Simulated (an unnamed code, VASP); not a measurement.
# CoO: VASP beside the unnamed code

Aim: how closely do two programs agree when they are given the same cell, functional and k mesh? The structure shown is the end of the unnamed-code relaxation below.

Program: the unnamed code. Level of theory: plane waves, with VASP 6.6.1 beside it; PBE. Results are calculated unless marked as measured.

## (1) The structure

The cell holds 4 atoms: 2 Co and 2 O. Its edges and angles: a = 3.508 Å, b = 3.508 Å, c = 27.795 Å, α = 90.0°, β = 90.0°, γ = 90.0°. Vacuum lies along c. The height across the vacuum is the one that the program set for its solve, not the one typed.

## (2) the unnamed code: relaxation, PBE

The unnamed code runs on its default PAW (the set named soft_2) files.

This run makes the geometry at which the two programs are then compared.

input.yaml

```yaml
crystal:
  lattice:
    - [3.07281044, 0.0, 0.0]
    - [0.0, 3.07281044, 0.0]
    - [0.0, 0.0, 18.35510495]
  atoms:
    - { symbol: Co, position: [0.5, 0.0, 0.5], spin: 2.0 }
    - { symbol: Co, position: [0.0, 0.5, 0.5], spin: 2.0 }
    - { symbol: O, position: [0.0, 0.0, 0.55440588] }
    - { symbol: O, position: [0.5, 0.5, 0.44559412] }
  periodic: [true, true, false]
magnetization:
  spin_polarized: true
kpoints:
  mp_grid: { grid: [7, 7, 1] }
scf:
  occupations: { method: fermi_dirac, width: 0.05 }
hamiltonian:
  xc: pbe
output:
  forces: true
  stress: true
  write_density: true
  write_potential: true
  elf: true
  volumetric_format: npy
relax:
  f_tol: 0.02
  max_steps: 50
  cell: {}
```

The run is started by

```bash
$ dft run input.yaml --threads 1 --pin off --max-ram 4096MiB --backend cpu --events-out ev --progress --plain --runs-dir out
```

Numbers of over 12 decimals in the logs are rounded to 6 here.

The log of the run:

```text
Warning: crystal.periodic: the lattice vector that does not repeat stood 0.000° off the slab's normal, 18.355 Å along it as the deck builds it. The run solves the slab on a vector along the normal, 27.795 Å long, with every atom where it was (on the deck's vector they left 16.36 Å outside them, and the widest stretch free of ions among them is 1.00 Å). A fractional position that the run reports is one of the run's ce [...]
crystal.periodic: the lattice vector that does not repeat stood 0.000° off the slab's normal, 18.355 Å along it as the deck builds it. The run solves the slab on a vector along the normal, 27.795 Å long, with every atom where it was (on the deck's vector they left 16.36 Å outside them, and the widest stretch free of ions among them is 1.00 Å). A fractional position that the run reports is one of the run's cell, which [...]
Engine: dft, aarch64-unknown-linux-gnu
Pseudopotentials: kind: paw
Pseudopotential: Co, paw, valence charge 17, recommended cutoff 420 eV (normal), Co.paw
Pseudopotential: O, paw, valence charge 6, recommended cutoff 420 eV (normal), O.paw
Functional definition: PBE
  parameter kappa = 0.804
  parameter beta = 0.066725
  exchange = pbe_x(kappa = kappa, mu = beta*pi^2/3)
  correlation = pbe_c(beta = beta)
Crystal: 4 atoms, lattice volume = 262.440 Å³
Basis set: ecut = 420 eV, 5133 PW (Γ), exchange–correlation on 48×48×384 points (8 copies of the dense FFT grid, shifted against one another)
Bands: 30, of which v1, the nominal top of the filled ones, is band 23 counted from 1 (22 counted from 0)
Symmetry: 16 space group operations
Space group: P4/nmm (ITA 129), of the structure as read, at distance tolerance 6.4e-5 Å
Magnetic group: BNS 129.411 (UNI 1071), of the structure as read, at distance tolerance 6.4e-5 Å
k-points: 10 of 49
Non-local potential: Co, projectors of the file, l = 0: 3, l = 1: 2, l = 2: 3, l = 3: 1
Non-local potential: O, projectors of the file, l = 0: 2, l = 1: 2, l = 2: 1
PAW form: soft (Blöchl's): semilocal exchange-correlation on the pseudo side does not see the compensation charge
PAW one-centre angular grid: Co, 590 points (default); XC on 64 Gauss nodes
PAW one-centre angular grid: O, 110 points (default); XC on 64 Gauss nodes
Initial density: superposition of atomic densities (neutral atoms: chi_scale 0, normalization atom)
Starting moments: Σ|m| = 4 μB on 2 of 4 sites
Initial wavefunctions: pseudopotential atomic-orbital guess
Functional: x = pbe(κ = 0.804, μ = 0.219515), c = pbe(β = 0.066725)
SCF iter   1: F=—  HF=-11380.282248 eV  |F-HF|=—  |Δ(HF+E_count)|=         —  Δρ=4.11e-2 (↑3.53e-2 ↓4.11e-2)  dr2=1.11e1  dr2_m=7.59e-1  M=4.475 μB ∫|m|=4.507 μB  β_m=0.30  ethr=3.10e-3  ⟨swp⟩=15.8  Hψ=4955  notcnv=0
Mixer restart at iter 1: flushing history
[...]
SCF iter   6: F=—  HF=-11383.427087 eV  |F-HF|=—  |Δ(HF+E_count)|=   4.75e-8  Δρ=5.91e-8 (↑5.85e-8 ↓5.91e-8)  dr2=5.33e-11  dr2_m=3.01e-12  M=2.297 μB ∫|m|=2.342 μB  β_m=0.86  ethr=1.00e-12  ⟨swp⟩=2.3  Hψ=842  notcnv=0
SCF iter   7: F=—  HF=-11383.427087 eV  |F-HF|=—  |Δ(HF+E_count)|=   1.40e-7  Δρ=4.32e-8 (↑4.32e-8 ↓2.32e-8)  dr2=1.77e-11  dr2_m=1.63e-12  M=2.297 μB ∫|m|=2.342 μB  β_m=0.76  ethr=1.00e-12  ⟨swp⟩=2.4  Hψ=907  notcnv=0
SCF iter   8: F=-11383.427087 eV  HF=-11383.427087 eV  |F-HF|=3.82e-11  |Δ(HF+E_count)|=  1.95e-10  Δρ=1.07e-8 (↑6.26e-9 ↓1.07e-8)  dr2=4.95e-13  dr2_m=1.18e-13  M=2.297 μB ∫|m|=2.342 μB  ethr=1.00e-12  ⟨swp⟩=11.7  Hψ=3804  notcnv=0
SCF 13 converged in 8 iterations: F = -11383.427087 eV  dr2 = 4.95e-13
relax step  13: F+E_penalty+E_count = -11383.42708723 eV  Δ(F+E_penalty+E_count) = -2.690e-4 eV  max|allowed force component| = 4.093e-3 eV/Å  Δτ_max = 0.0000 Å  P = -0.011 N/m  Ω = 342.032 Å³  fix = [c, alpha, beta]  reactions: c -0.000 N/m  stress off target by 1.14e-2 N/m on what of the cell is left free  SCF on the basis re-selected at this cell (its energy is not comparable with the rows above)  (8 SCF iters)
basis re-selected at this cell: Δ(F+E_penalty+E_count) = -2.690e-4 eV, ΔP = +0.001 N/m vs the last step (what re-selecting the basis moved, of the pressure what is left beyond the Pulay correction that the steps carried, after the strain that the cell walked since its last selection, with what the two solves' SCF thresholds leave and, on support functions, any second-order correction that the steps lacked; it is no m [...]
WARN: The output density's exchange-correlation potential varies sharply where the density is thin. Do not read a vacuum level from v_tot or v_xc, or from such a field of the output density. On a cell that repeats whose density bears no net charge and no dipole along the vacuum's axis use v_es (v_loc + v_h of the components); under efield.dipole_correction with no amplitude use v_es + v_field, which holds any externa [...]
an SCF from antiferromagnetic starting moments (-2.00, 2.00, 0.00, 0.00 Bohr magnetons, atom by atom) was not made, so that it is not known whether that order lies lower: the deck asks for what bars it, or types moments that do (magnetization.spin_polarized, in the input reference, names some of the keys), or the run goes by scf.lower_state_search: light, the default, which as a rule tries one only behind a close tha [...]
SCF converged after 8 iterations
Magnetization: 2.2969 μB (24.1484 up, 21.8516 down)
Absolute magnetization: 2.3416 μB (∫|ρ↑−ρ↓|, with the PAW one-centre terms)
Spin contamination: 0.0149 ħ² per cell (⟨S²⟩ above its minimum at these occupations)
Per-site moments (μB) at R_I (Å): [(0.978015, 0.794695), (0.978015, 0.794695), (0.112627, 0.794695), (0.112627, 0.794695)]
Free energy (F): -11383.427087 eV
Harris-Foulkes:  -11383.427087 eV  (|F-HF|=3.82e-11)
Internal energy: -11383.392535 eV  (E = F + TS)
E sigma→0 (E₀):  -11383.409811 eV
Entropy (-TS):   -0.034552 eV (-8.638 meV/atom)
Fermi energy:    -5.008219 eV
--- Per-component energies (eV) ---
  E_band       = -1486.067674
  E_kinetic    = 1245.819895
  E_local      = -104888.553798  (includes V_loc(G=0)·N_el)
  E_nonlocal   = 1022.599545
  E_hartree    = 51391.382047
  E_xc         = -459.484435
  E_vxc        = -590.557957  (∫ρ·V_xc dr)
  E_paw        = -3352.218476  (= ΣΔE_a)
  E_vpaw       = -1058.144437  (= ΣTr[D̂ρ^β])
  E_aug_tail   = 0.005077  (compensation charges beyond the density's cutoff)
  E_ewald      = 43657.057609
  E_smearing   = -0.034552  (= −TS)
  E_closure    = -0.000000  (closes the sum)
  Σ components = -11383.427087   (vs F -11383.427087, Δ=0.00e0)
--- Forces (eV/Å), atoms counted from 1 ---
  atom   1  Co    -0.00000000     0.00000000    -0.00000000
  atom   2  Co     0.00000000     0.00000000     0.00000000
  atom   3  O      0.00000000     0.00000000    -0.00409310
  atom   4  O     -0.00000000     0.00000000     0.00409310
  max |Σ_I F_I| component: 1.67e-16 eV/Å
--- 2D stress c σ (N/m, compression-positive) ---
       -0.011384       0.000000      -0.000000
        0.000000      -0.011384      -0.000000
       -0.000000      -0.000000      -0.000000
  P = ½ c Tr σ = -0.0114 N/m
--- Band table (eV; the first three rows and the last of 20) ---
  k-point 0 ↑: bands = [... 19 lower, -5.8931, -5.8555, -5.8555, -5.7336, -4.7892, -4.7892, -4.5892, -3.3800, ... 3 higher]
  k-point 1 ↑: bands = [... 19 lower, -6.2045, -6.1024, -5.7411, -5.5517, -4.8131, -4.7995, -4.6208, -3.0096, ... 3 higher]
  k-point 2 ↑: bands = [... 19 lower, -6.5199, -6.3444, -5.8441, -5.2830, -4.8445, -4.8382, -4.7312, -1.9969, ... 3 higher]
  k-point 9 ↓: bands = [... 19 lower, -5.9350, -5.5142, -5.2557, -4.7727, -4.7389, -4.6416, -4.5212, 1.1757, ... 3 higher]
  the weakly bound empty levels are not read free of the cell's end (no_gap_told)
--- Relaxed structure (10 steps of the walk, 10 accepted, 3 SCFs on fresh bases) ---
  F+E_penalty+E_count = -11383.42708723 eV   max|allowed force component| = 4.093e-3 eV/Å   (the final SCF, on the basis selected at the relaxed cell)
  cell:  # Å, volume = 342.0324 Å³
    - [3.507956, 0, 0]
    - [0, 3.507956, 0]
    - [0, 0, 27.794503]
  atoms:
    - { symbol: Co, position: [0.500000, 0, 0.330193] }
    - { symbol: Co, position: [0, 0.500000, 0.330193] }
    - { symbol: O, position: [0, 0, 0.358865] }
    - { symbol: O, position: [0.500000, 0.500000, 0.301521] }
```

The job ended after 3.1 min (1 thread of Arm Neoverse V1, shared host; peak memory 0.62 GiB).

## (3) VASP: single point, PBE

The same cell, functional, mesh and smearing now go to VASP, with its own data sets.

Lines of VASP's logs that name or quote its potential files are left out.

INCAR

```
SYSTEM = CoO
PREC = Accurate
ENCUT = 520
EDIFF = 1E-06
NELM = 200
ISMEAR = -1
SIGMA = 0.05
LREAL = .FALSE.
ALGO = Normal
GGA = PE
NBANDS = 25
ISPIN = 2
MAGMOM = 0.98 0.98 0.11 0.11
LASPH = .TRUE.
LMAXMIX = 4
LORBIT = 11
LWAVE = .FALSE.
LCHARG = .FALSE.
ISIF = 2
LDIPOL = .TRUE.
IDIPOL = 3
DIPOL = 0.5 0.5 0.33
LVHAR = .TRUE.
GGA_COMPAT = .FALSE.
NELMDL = -8
```

POSCAR

```
CoO
1.0
    3.5079563491      0.0000000000      0.0000000000
    0.0000000000      3.5079563491      0.0000000000
    0.0000000000      0.0000000000     27.7945025492
Co O
2 2
Direct
    0.5000000000      1.0000000000      0.3301930826
    0.0000000000      0.5000000000      0.3301930826
    0.0000000000      1.0000000000      0.3588651882
    0.5000000000      0.5000000000      0.3015209771
```

KPOINTS

```
Automatic mesh
0
Gamma
7 7 1
0 0 0
```

PAW data sets: Co and O (PBE family, release 64).

The run is started by

```bash
$ mpirun -np 1 vasp_std
```

The log of the run:

```text
[banner, memory and clock lines left out]
running    1 mpi-ranks, on    1 nodes
 distrk:  each k-point on    1 cores,    1 groups
 distr:  one band on    1 cores,    1 groups

 POSCAR found type information on POSCAR CoO
 POSCAR found :  2 types and       4 ions
 LDA part: xc-table for (Slater+PW92), standard interpolation
 POSCAR, INCAR and KPOINTS ok, starting setup
 FFT: planning ... GRIDC
 FFT: planning ... GRID_SOFT
 FFT: planning ... GRID
 WAVECAR not read
 entering main loop
       N       E                     dE             d eps       ncg     rms          rms(c)
DAV:   1     0.250777564355E+03    0.25078E+03   -0.10292E+04  1008   0.883E+02
DAV:   2     0.218427841150E+02   -0.22893E+03   -0.20842E+03  1201   0.242E+02
DAV:   3    -0.285801868479E+02   -0.50423E+02   -0.48475E+02  1326   0.112E+02
DAV:   4    -0.302682232479E+02   -0.16880E+01   -0.16586E+01  1088   0.273E+01
DAV:   5    -0.303003348889E+02   -0.32112E-01   -0.32100E-01  1243   0.375E+00
DAV:   6    -0.303014103491E+02   -0.10755E-02   -0.10754E-02  1221   0.682E-01
DAV:   7    -0.303014713151E+02   -0.60966E-04   -0.60966E-04  1416   0.145E-01
DAV:   8    -0.303014730536E+02   -0.17385E-05   -0.17383E-05  1173   0.206E-02    0.229E+01
DAV:   9    -0.310334839131E+02   -0.73201E+00   -0.51777E+01  1312   0.942E+01    0.276E+01
DAV:  10    -0.251198793334E+02    0.59136E+01   -0.22981E+01  1305   0.858E+01    0.934E+00
DAV:  11    -0.250686632550E+02    0.51216E-01   -0.38784E+00  1154   0.162E+01    0.354E+00
DAV:  12    -0.251733002264E+02   -0.10464E+00   -0.26235E-01  1327   0.395E+00    0.103E+00
DAV:  13    -0.252319868969E+02   -0.58687E-01   -0.40337E-02  1138   0.247E+00    0.594E-01
DAV:  14    -0.252062160100E+02    0.25771E-01   -0.36521E-02  1189   0.931E-01    0.309E-01
[...]
DAV:  31    -0.253037369433E+02   -0.50034E-04   -0.95786E-08   740   0.156E-03    0.572E-04
DAV:  32    -0.253037851108E+02   -0.48167E-04   -0.14469E-07   746   0.137E-03    0.404E-04
DAV:  33    -0.253038007109E+02   -0.15600E-04   -0.29235E-08   770   0.862E-04    0.337E-04
DAV:  34    -0.253038058117E+02   -0.51009E-05   -0.71245E-09   840   0.507E-04    0.165E-04
DAV:  35    -0.253038101506E+02   -0.43389E-05   -0.97872E-09   728   0.537E-04    0.150E-04
DAV:  36    -0.253038115460E+02   -0.13954E-05   -0.25323E-09   778   0.291E-04    0.114E-04
DAV:  37    -0.253038129664E+02   -0.14204E-05   -0.34826E-09   742   0.247E-04    0.422E-05
DAV:  38    -0.253038137226E+02   -0.75622E-06   -0.80592E-10   735   0.154E-04
   1 F= -.25303814E+02 E0= -.25285045E+02  d E =-.375365E-01  mag=     2.3609
```

(Part 1 of 2 ends here.)

[Lines on the potential files, build, host, timing and source positions are cut from VASP's logs without a mark.]

[Logs are printed without paths, hosts, clocks, repeated set-up lines and the standing remarks that a program may print on its own settings, such as how far it seeks lower states.]

[Hosts, paths, dates, database ids (printed as entryN), source tags and the programs' standing remarks are cut or masked in the printed files.]

[VASP runs that did not converge can be left out without a line of their own.]
